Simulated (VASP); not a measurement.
# SrZn2N2 (P3m1) in VASP: notebook

SrZn2N2 is run at these levels: LDA; tasks: single point.

All numbers are computed with VASP 6.6.1; they aren't measurements. Logs are shortened: lines on timing, memory, paths and dates and some standing lists are left out, and cuts for length are marked.

## (1) The cell of the first run

The structure is trigonal, space group P3m1 (No. 156). Conventional cell: a = 3.573 Å, b = 3.573 Å, c = 6.279 Å, α = 90.00°, β = 90.00°, γ = 120.00°. Within 3.2 Å of Sr (site symmetry 3m) lie 6 N at 2.43 to 2.99 Å and 3 Zn at 2.80 Å. Zn (site symmetry 3m) has 4 N at 2.15 to 2.23 Å and 3 Zn at 2.62 Å within 2.8 Å. Zn (site symmetry 3m) has 4 N at 2.15 to 2.23 Å and 3 Zn at 2.62 Å and 3 Sr at 2.80 Å within 2.8 Å. Within 2.8 Å of N (site symmetry 3m) lie 4 Zn at 2.15 to 2.23 Å and 3 Sr at 2.43 Å. N (site symmetry 3m) has 4 Zn at 2.15 to 2.23 Å within 2.8 Å.

## (2) Single point, LDA (all Sr atoms moved +0.438 Å, as atom 1 along Cartesian [0 0 1])

Contents of INCAR:

```
SYSTEM = SrZn2N2
PREC     = Accurate       ! precision mode
ENCUT    = 520            ! plane-wave cutoff, eV
EDIFF    = 1E-7           ! SCF threshold, eV
ISMEAR   = 0              ! smearing method
SIGMA    = 0.05           ! smearing width, eV
LREAL    = .FALSE.        ! projectors in reciprocal space
LASPH    = .TRUE.         ! aspherical terms in the spheres
NELM     = 100            ! most SCF steps
ALGO     = Normal         ! electronic algorithm
ISIF     = 2              ! what is computed and relaxed
LWAVE    = .FALSE.        ! write WAVECAR
LCHARG   = .TRUE.         ! write CHGCAR
GGA      = CA             ! functional
LELF     = .TRUE.         ! ELF
LVHAR    = .TRUE.       
NBANDS   = 30             ! bands
```

Contents of KPOINTS:

```
regular mesh
0
G
  12 12 6
  0 0 0
```

Contents of POSCAR:

```
SrZn2N2
1.0
    3.5732364352      0.0000000000      0.0000000000
   -1.7866182176      3.0945135266      0.0000000000
    0.0000000000      0.0000000000      6.2788290000
Sr Zn N
1 2 2
Direct
    0.0000000000      0.0000000000      0.5696785977
    0.6666666667      0.3333333333      0.1291120000
    0.3333333333      0.6666666667      0.8708880000
    0.6666666667      0.3333333333      0.7746530000
    0.3333333333      0.6666666667      0.2253470000
```

Potentials or basis: VASP PAW LDA potentials, release 64 (Sr_sv, Zn, N).

Command:

```bash
$ cat potpaw_LDA.64/Sr_sv/POTCAR potpaw_LDA.64/Zn/POTCAR potpaw_LDA.64/N/POTCAR > POTCAR
$ mpirun -np 1 vasp_std > vasp.out
```

OUTCAR:

```text
SYSTEM = SrZn2N2
   PREC = Accurate
   ENCUT = 520
   EDIFF = 1E-7
   ISMEAR = 0
   LREAL = .FALSE.
   LASPH = .TRUE.
   NELM = 100
   ISIF = 2
   GGA = CA

 ion  position               nearest neighbor table
   1  0.000  0.000  0.570-   4 2.43   4 2.43   4 2.43   3 2.80   3 2.80   3 2.80   5 2.99   5 2.99
                             5 2.99   2 3.45   2 3.45   2 3.45   2 4.07   2 4.07   2 4.07
   2  0.667  0.333  0.129-   5 2.15   5 2.15   5 2.15   4 2.23   3 2.62   3 2.62   3 2.62   1 3.45
                             1 3.45   1 3.45   1 4.07   1 4.07   1 4.07
   3  0.333  0.667  0.871-   4 2.15   4 2.15   4 2.15   5 2.23   2 2.62   2 2.62   2 2.62   1 2.80
                             1 2.80   1 2.80
   4  0.667  0.333  0.775-   3 2.15   3 2.15   3 2.15   2 2.23   1 2.43   1 2.43   1 2.43
   5  0.333  0.667  0.225-   2 2.15   2 2.15   2 2.15   3 2.23   1 2.99   1 2.99   1 2.99

  LATTYP: Found a hexagonal cell.
 ALAT       =     3.5732364352
 C/A-ratio  =     1.7571826309

  Lattice vectors:

 A1 = (   3.5732364352,   0.0000000000,   0.0000000000)
 A2 = (  -1.7866182176,   3.0945135266,   0.0000000000)
 A3 = (   0.0000000000,   0.0000000000,   6.2788290000)

Analysis of symmetry for initial positions (statically):
=====================================================================
 Subroutine PRICEL returns:
 Original cell was already a primitive cell.

 Routine SETGRP: Setting up the symmetry group for a
 hexagonal supercell.

 Subroutine GETGRP returns: Found  6 space group operations
 (whereof  6 operations were pure point group operations)
 out of a pool of 24 trial point group operations.

The static configuration has the point symmetry C_3v.

Analysis of symmetry for dynamics (positions and initial velocities):
=====================================================================
 Subroutine PRICEL returns:
 Original cell was already a primitive cell.

 Routine SETGRP: Setting up the symmetry group for a
 hexagonal supercell.

 Subroutine GETGRP returns: Found  6 space group operations
 (whereof  6 operations were pure point group operations)
 out of a pool of 24 trial point group operations.

The dynamic configuration has the point symmetry C_3v.

 Subroutine INISYM returns: Found  6 space group operations
 (whereof  6 operations are pure point group operations),
 and found     1 'primitive' translations

----------------------------------------------------------------------------------------

                                     Primitive cell

  volume of cell :      69.4277

  direct lattice vectors                    reciprocal lattice vectors
     3.573236435  0.000000000  0.000000000     0.279858335  0.161576285  0.000000000
    -1.786618218  3.094513527  0.000000000     0.000000000  0.323152570  0.000000000
     0.000000000  0.000000000  6.278829000     0.000000000  0.000000000  0.159265366

  length of vectors
     3.573236435  3.573236435  6.278829000     0.323152570  0.323152570  0.159265366

  position of ions in fractional coordinates (direct lattice)
     0.000000000  0.000000000  0.569678598
     0.666666667  0.333333333  0.129112000
     0.333333333  0.666666667  0.870888000
     0.666666667  0.333333333  0.774653000
     0.333333333  0.666666667  0.225347000

  ion indices of the primitive-cell ions
   primitive index   ion index
                 1           1
                 2           2
                 3           3
                 4           4
                 5           5

----------------------------------------------------------------------------------------

 KPOINTS: regular mesh

Automatic generation of k-mesh.
 Grid dimensions read from file:
 generate k-points for:   12   12    6

 Generating k-lattice:

  Cartesian coordinates                     Fractional coordinates (reciprocal lattice)
     0.023321528  0.013464690  0.000000000     0.083333333  0.000000000  0.000000000
     0.000000000  0.026929381  0.000000000     0.000000000  0.083333333  0.000000000
     0.000000000  0.000000000  0.026544228     0.000000000  0.000000000  0.166666667

  Length of vectors
     0.026929381  0.026929381  0.026544228

  Shift w.r.t. Gamma in fractional coordinates (k-lattice)
     0.000000000  0.000000000  0.000000000

 Subroutine IBZKPT returns following result:
 ===========================================

 Found    100 irreducible k-points:

 Following reciprocal coordinates:
            Coordinates               Weight
  0.000000  0.000000  0.000000      1.000000
  0.083333  0.000000  0.000000      6.000000
  0.166667  0.000000  0.000000      6.000000
  0.250000  0.000000  0.000000      6.000000
  0.333333  0.000000  0.000000      6.000000
  0.416667 -0.000000  0.000000      6.000000
[... 16 lines left out ...]
  0.166667  0.000000  0.166667      6.000000
  0.000000  0.166667  0.166667      6.000000
 [... further k-points ...]
   k-points           NKPTS =    100   k-points in BZ     NKDIM =    100   number of bands    NBANDS=     30
   number of dos      NEDOS =    301   number of ions     NIONS =      5
   total plane-waves  NPLWV =  37632
   dimension x,y,z NGX =    28 NGY =   28 NGZ =   48
   dimension x,y,z NGXF=    56 NGYF=   56 NGZF=   96
   ions per type =               1   2   2
   NGX,Y,Z   is equivalent  to a cutoff of  13.03, 13.03, 12.71 a.u.
   NGXF,Y,Z  is equivalent  to a cutoff of  26.05, 26.05, 25.42 a.u.
 SYSTEM =  SrZn2N2
   PREC   = accura    normal or accurate (medium, high low for compatibility)
   ISTART =      0    job   : 0-new  1-cont  2-samecut
   ICHARG =      2    charge: 1-file 2-atom 10-const
   ISPIN  =      1    spin polarized calculation?
   LNONCOLLINEAR =      F non collinear calculations
   LSORBIT =      F    spin-orbit coupling
   LASPH  =      T    aspherical Exc in radial PAW
   ENCUT  =  520.0 eV  38.22 Ry    6.18 a.u.   6.64  6.64 11.67*2*pi/ulx,y,z
   NELM   =    100;   NELMIN=  2; NELMDL= -5     # of ELM steps
   EDIFF  = 0.1E-06   stopping-criterion for ELM
   LREAL  =      F    real-space projection
   EDIFFG = 0.1E-05   stopping-criterion for IOM
   NSW    =      0    number of steps for IOM
   IBRION =     -1    ionic relax: 0-MD 1-quasi-New 2-CG
   NFREE  =      0    steps in history (QN), initial steepest desc. (CG)
   ISIF   =      2    stress and relaxation
   ISYM   =      2    0-nonsym 1-usesym 2-fastsym
   POTIM  = 0.5000    time-step for ionic-motion
   TEBEG  =    0.0;   TEEND  =   0.0 temperature during run
   PSTRESS=    0.0 pullay stress
   NELECT =      44.0000    total number of electrons
   NUPDOWN=      -1.0000    fix difference up-down
   EMIN   =  10.00;   EMAX   =-10.00  energy-range for DOS
   EFERMI =   0.00;   METHOD = LEGACY
   ISMEAR =     0;   SIGMA  =   0.05  broadening in eV -4-tet -1-fermi 0-gaus
   EFERMI_NEDOS =   21; number of points for ismear=-14 and -15
   IALGO  =     38    algorithm
   IMIX   =      4    mixing-type and parameters
     AMIX     =   0.40;   BMIX     =  1.00
     AMIX_MAG =   1.60;   BMIX_MAG =  1.00
  volume/ion in A,a.u.               =      13.89        93.70
  Fermi-wavevector in a.u.,A,eV,Ry     =   1.406203  2.657339 26.904267  1.977408
  Thomas-Fermi vector in A             =   2.528587
   LORBIT       =      0    0 simple, 1 ext, 2 COOP (PROOUT), +10 PAW based schemes
   GGA     = CA    functional components
   LHFCALC =     F    Hartree Fock is set to
   AEXX    =    0.0000 exact exchange contribution
   IVDW    =     0    specifies the selected vdW correction
   LEPSILON=     F    determine dielectric tensor
   LRPA    =     F    only Hartree local field effects (RPA)
 non-spin polarized calculation
 Gauss-broadening in eV      SIGMA  =   0.05
  energy-cutoff  :      520.00
  volume of cell :       69.43
 maximum number of plane-waves:      1898
 NGX is ok and might be reduce to    28
   NGX = 13   NGY = 13   NGZ = 23

 number of electron      43.9999989 magnetization

 Free energy of the ion-electron system (eV)
  ---------------------------------------------------
  ext. energy  EPLUGINS =         0.00000000
  ---------------------------------------------------
  free energy    TOTEN  =       -25.01400300 eV

  energy without entropy =      -25.01388964  energy(sigma->0) =      -25.01394632

 E-fermi :   3.4078     XC(G=0): -11.4085

 val. band max:        3.3921218123   @ k =   0.0000   0.0000   0.0000
 cond. band min:       3.7094673947   @ k =   0.0000   0.0000   0.1667
 fundamental gap:      0.3173455823
 Fermi energy:         3.4077879242

 k-point     1 :       0.0000    0.0000    0.0000
  band No.  band energies     occupation
      1     -30.9392      2.00000
      2     -13.9694      2.00000
      3     -12.8088      2.00000
      4     -12.8088      2.00000
      5     -10.7827      2.00000
      6      -9.3122      2.00000
[... 22 lines left out ...]
     29       9.5038      0.00000
     30       9.6689      0.00000

 k-point     2 :       0.0833    0.0000    0.0000
  band No.  band energies     occupation
      1     -30.9312      2.00000
      2     -13.9509      2.00000
      3     -12.9107      2.00000
      4     -12.8261      2.00000
      5     -10.6986      2.00000
      6      -9.3165      2.00000
[... 22 lines left out ...]
     29       9.7036      0.00000
     30       9.7346      0.00000

 k-point     3 :       0.1667    0.0000    0.0000
  band No.  band energies     occupation
      1     -30.9095      2.00000
      2     -13.9163      2.00000
      3     -13.1363      2.00000
      4     -12.8729      2.00000
      5     -10.5008      2.00000
      6      -9.3264      2.00000
[... 22 lines left out ...]
     29      10.0508      0.00000
     30      10.2029      0.00000

 k-point     4 :       0.2500    0.0000    0.0000
  band No.  band energies     occupation
      1     -30.8795      2.00000
      2     -13.9454      2.00000
      3     -13.3103      2.00000
      4     -12.9356      2.00000
      5     -10.2890      2.00000
      6      -9.3248      2.00000
[... 616 lines left out ...]
     29       9.8568      0.00000
     30       9.8717      0.00000

 k-point    23 :       0.1667    0.0000    0.1667
  band No.  band energies     occupation
      1     -30.9094      2.00000
      2     -13.9246      2.00000
      3     -13.1365      2.00000
      4     -12.8729      2.00000
      5     -10.4514      2.00000
      6      -9.3624      2.00000
[... 22 lines left out ...]
     29      10.1826      0.00000
     30      10.2332      0.00000

 k-point    24 :       0.0000    0.1667    0.1667
  band No.  band energies     occupation
      1     -30.9095      2.00000
      2     -13.9261      2.00000
      3     -13.1351      2.00000
      4     -12.8729      2.00000
      5     -10.4329      2.00000
      6      -9.3901      2.00000
[... 22 lines left out ...]
     29      10.3461      0.00000
     30      10.4090      0.00000

 [... further k-points ...]
[... 5 lines left out ...]
  --------------------------------------------------------------------------------------
  -------------------------------------------------------------------------------------
  Total       -1.7510113     -1.7510113     -1.7567024      0.0000000      0.0000000      0.0000000
  in kB      -40.4079431    -40.4079431    -40.5392763      0.0000000      0.0000000      0.0000000
  external PRESSURE =     -40.4517208 kB  Pullay stress =       0.0000000 kB

 VOLUME and BASIS-vectors are now :
 -----------------------------------------------------------------------------
  energy-cutoff  :      520.00
  volume of cell :       69.43
      direct lattice vectors                 reciprocal lattice vectors
     3.573236435  0.000000000  0.000000000     0.279858335  0.161576285  0.000000000
    -1.786618218  3.094513527  0.000000000     0.000000000  0.323152570  0.000000000
     0.000000000  0.000000000  6.278829000     0.000000000  0.000000000  0.159265366

 POSITION                                       TOTAL-FORCE (eV/Angst)
 -----------------------------------------------------------------------------------
      0.00000      0.00000      3.57691         0.000000      0.000000     -3.891690
      1.78662      1.03150      0.81067         0.000000     -0.000000      1.626373
     -0.00000      2.06301      5.46816         0.000000      0.000000      2.394199
      1.78662      1.03150      4.86391        -0.000000     -0.000000      0.677847
     -0.00000      2.06301      1.41492        -0.000000      0.000000     -0.806729
 -----------------------------------------------------------------------------------
    total drift:                                0.000000     -0.000000     -0.000111

  FREE ENERGIE OF THE ION-ELECTRON SYSTEM (eV)
  ---------------------------------------------------
  free  energy   TOTEN  =       -25.0140030019 eV

  energy  without entropy=      -25.0138896357  energy(sigma->0) =      -25.01394632
```

It took 4 min on 1 thread of Intel Xeon Platinum 8259CL at 2.50GHz (Skylake/Cascade Lake), shared host; peak memory 0.31 GiB.

What came out:

```
Free energy            : -25.0140 eV
Pressure               : -4.0 GPa
Largest force          : 3.892 eV/Å
Band gap on the k mesh : zero (filled and empty bands touch)
```

Forces in eV/Å, atoms in the order of the input:
```
Sr   0.000  0.000 -3.892
Zn   0.000  0.000  1.626
Zn   0.000  0.000  2.394
N    0.000  0.000  0.678
N    0.000  0.000 -0.807
```

Levels at points of the mesh, in eV from the Fermi level:
| k point | band 20 | band 21 | band 22 | band 23 | band 24 | band 25 |
| --- | --- | --- | --- | --- | --- | --- |
| (0.00, 0.00, 0.00) | -0.86 | -0.23 | -0.02 | -0.02 | 2.34 | 3.75 |
| (0.50, 0.00, 0.00) | -2.67 | -2.01 | -1.20 | 1.53 | 3.50 | 4.46 |
| (0.00, 0.00, 0.50) | -1.98 | -0.15 | -0.15 | 1.46 | 1.90 | 3.54 |
| (0.50, 0.00, 0.50) | -2.96 | -1.34 | -0.97 | 1.74 | 3.15 | 3.27 |

Caveat: the cell differs from its parent crystal (all Sr atoms moved +0.438 Å, as atom 1 along Cartesian [0 0 1]); the cell stands under tension; forces of over 1 eV/Å act on the atoms, so gaps and moduli don't describe the material at rest.

## (3) Single point, LDA (all Sr atoms moved -0.250 Å, as atom 1 along Cartesian [0 0 1])

INCAR, as its differences from that of step 2:

```diff
@@ -3,3 +3,3 @@
 ENCUT    = 520            ! plane-wave cutoff, eV
-EDIFF    = 1E-7           ! SCF threshold, eV
+EDIFF    = 1E-6           ! SCF threshold, eV
 ISMEAR   = 0              ! smearing method
@@ -13,3 +13,2 @@
 LCHARG   = .TRUE.         ! write CHGCAR
-GGA      = CA             ! functional
 LELF     = .TRUE.         ! ELF
```

KPOINTS is that of step 2.

POSCAR, as its differences from that of step 2:

```diff
@@ -8,3 +8,3 @@
 Direct
-    0.0000000000      0.0000000000      0.5696785977
+    0.0000000000      0.0000000000      0.4601836584
     0.6666666667      0.3333333333      0.1291120000
```

Potentials or basis: VASP PAW LDA potentials, release 64 (Sr_sv, Zn, N).

Command:

```bash
$ cat potpaw_LDA.64/Sr_sv/POTCAR potpaw_LDA.64/Zn/POTCAR potpaw_LDA.64/N/POTCAR > POTCAR
$ mpirun -np 1 vasp_std > vasp.out
```

It took 3.4 min on 1 thread of Intel Xeon Platinum 8259CL at 2.50GHz (Skylake/Cascade Lake), shared host; peak memory 0.31 GiB.

The run converged. Its results:

```
Free energy            : -25.5779 eV
Pressure               : -7.6 GPa
Largest force          : 2.149 eV/Å
Band gap on the k mesh : 0.13 eV
```

Forces on the atoms (eV/Å):
```
Sr   0.000  0.000  2.149
Zn   0.000  0.000 -1.321
Zn   0.000  0.000 -1.007
N    0.000  0.000  0.514
N    0.000  0.000 -0.336
```

Stress tensor (GPa, compression positive):
```
-7.69  0.00  0.00
 0.00 -7.69  0.00
 0.00  0.00 -7.43
```

Levels at points of the mesh, in eV from the valence-band top:
```
           k point  band 18  band 19  band 20  band 21  band 22  band 23  band 24  band 25  band 26  band 27
(0.00, 0.00, 0.00)    -1.59    -1.59    -0.45     0.00     0.00     0.13     2.57     3.52     4.93     4.93
(0.50, 0.00, 0.00)    -3.87    -2.49    -2.38    -1.92    -1.19     1.72     3.96     4.70     6.15     6.44
(0.00, 0.00, 0.50)    -1.75    -1.48    -1.48    -0.20    -0.20     1.90     2.11     3.45     4.78     4.78
(0.50, 0.00, 0.50)    -4.34    -2.81    -2.77    -0.99    -0.86     1.89     3.39     3.55     5.64     6.83
```

Caveat: the cell differs from its parent crystal (all Sr atoms moved -0.250 Å, as atom 1 along Cartesian [0 0 1]); the cell stands under tension; forces of over 1 eV/Å act on the atoms, so gaps and moduli don't describe the material at rest.
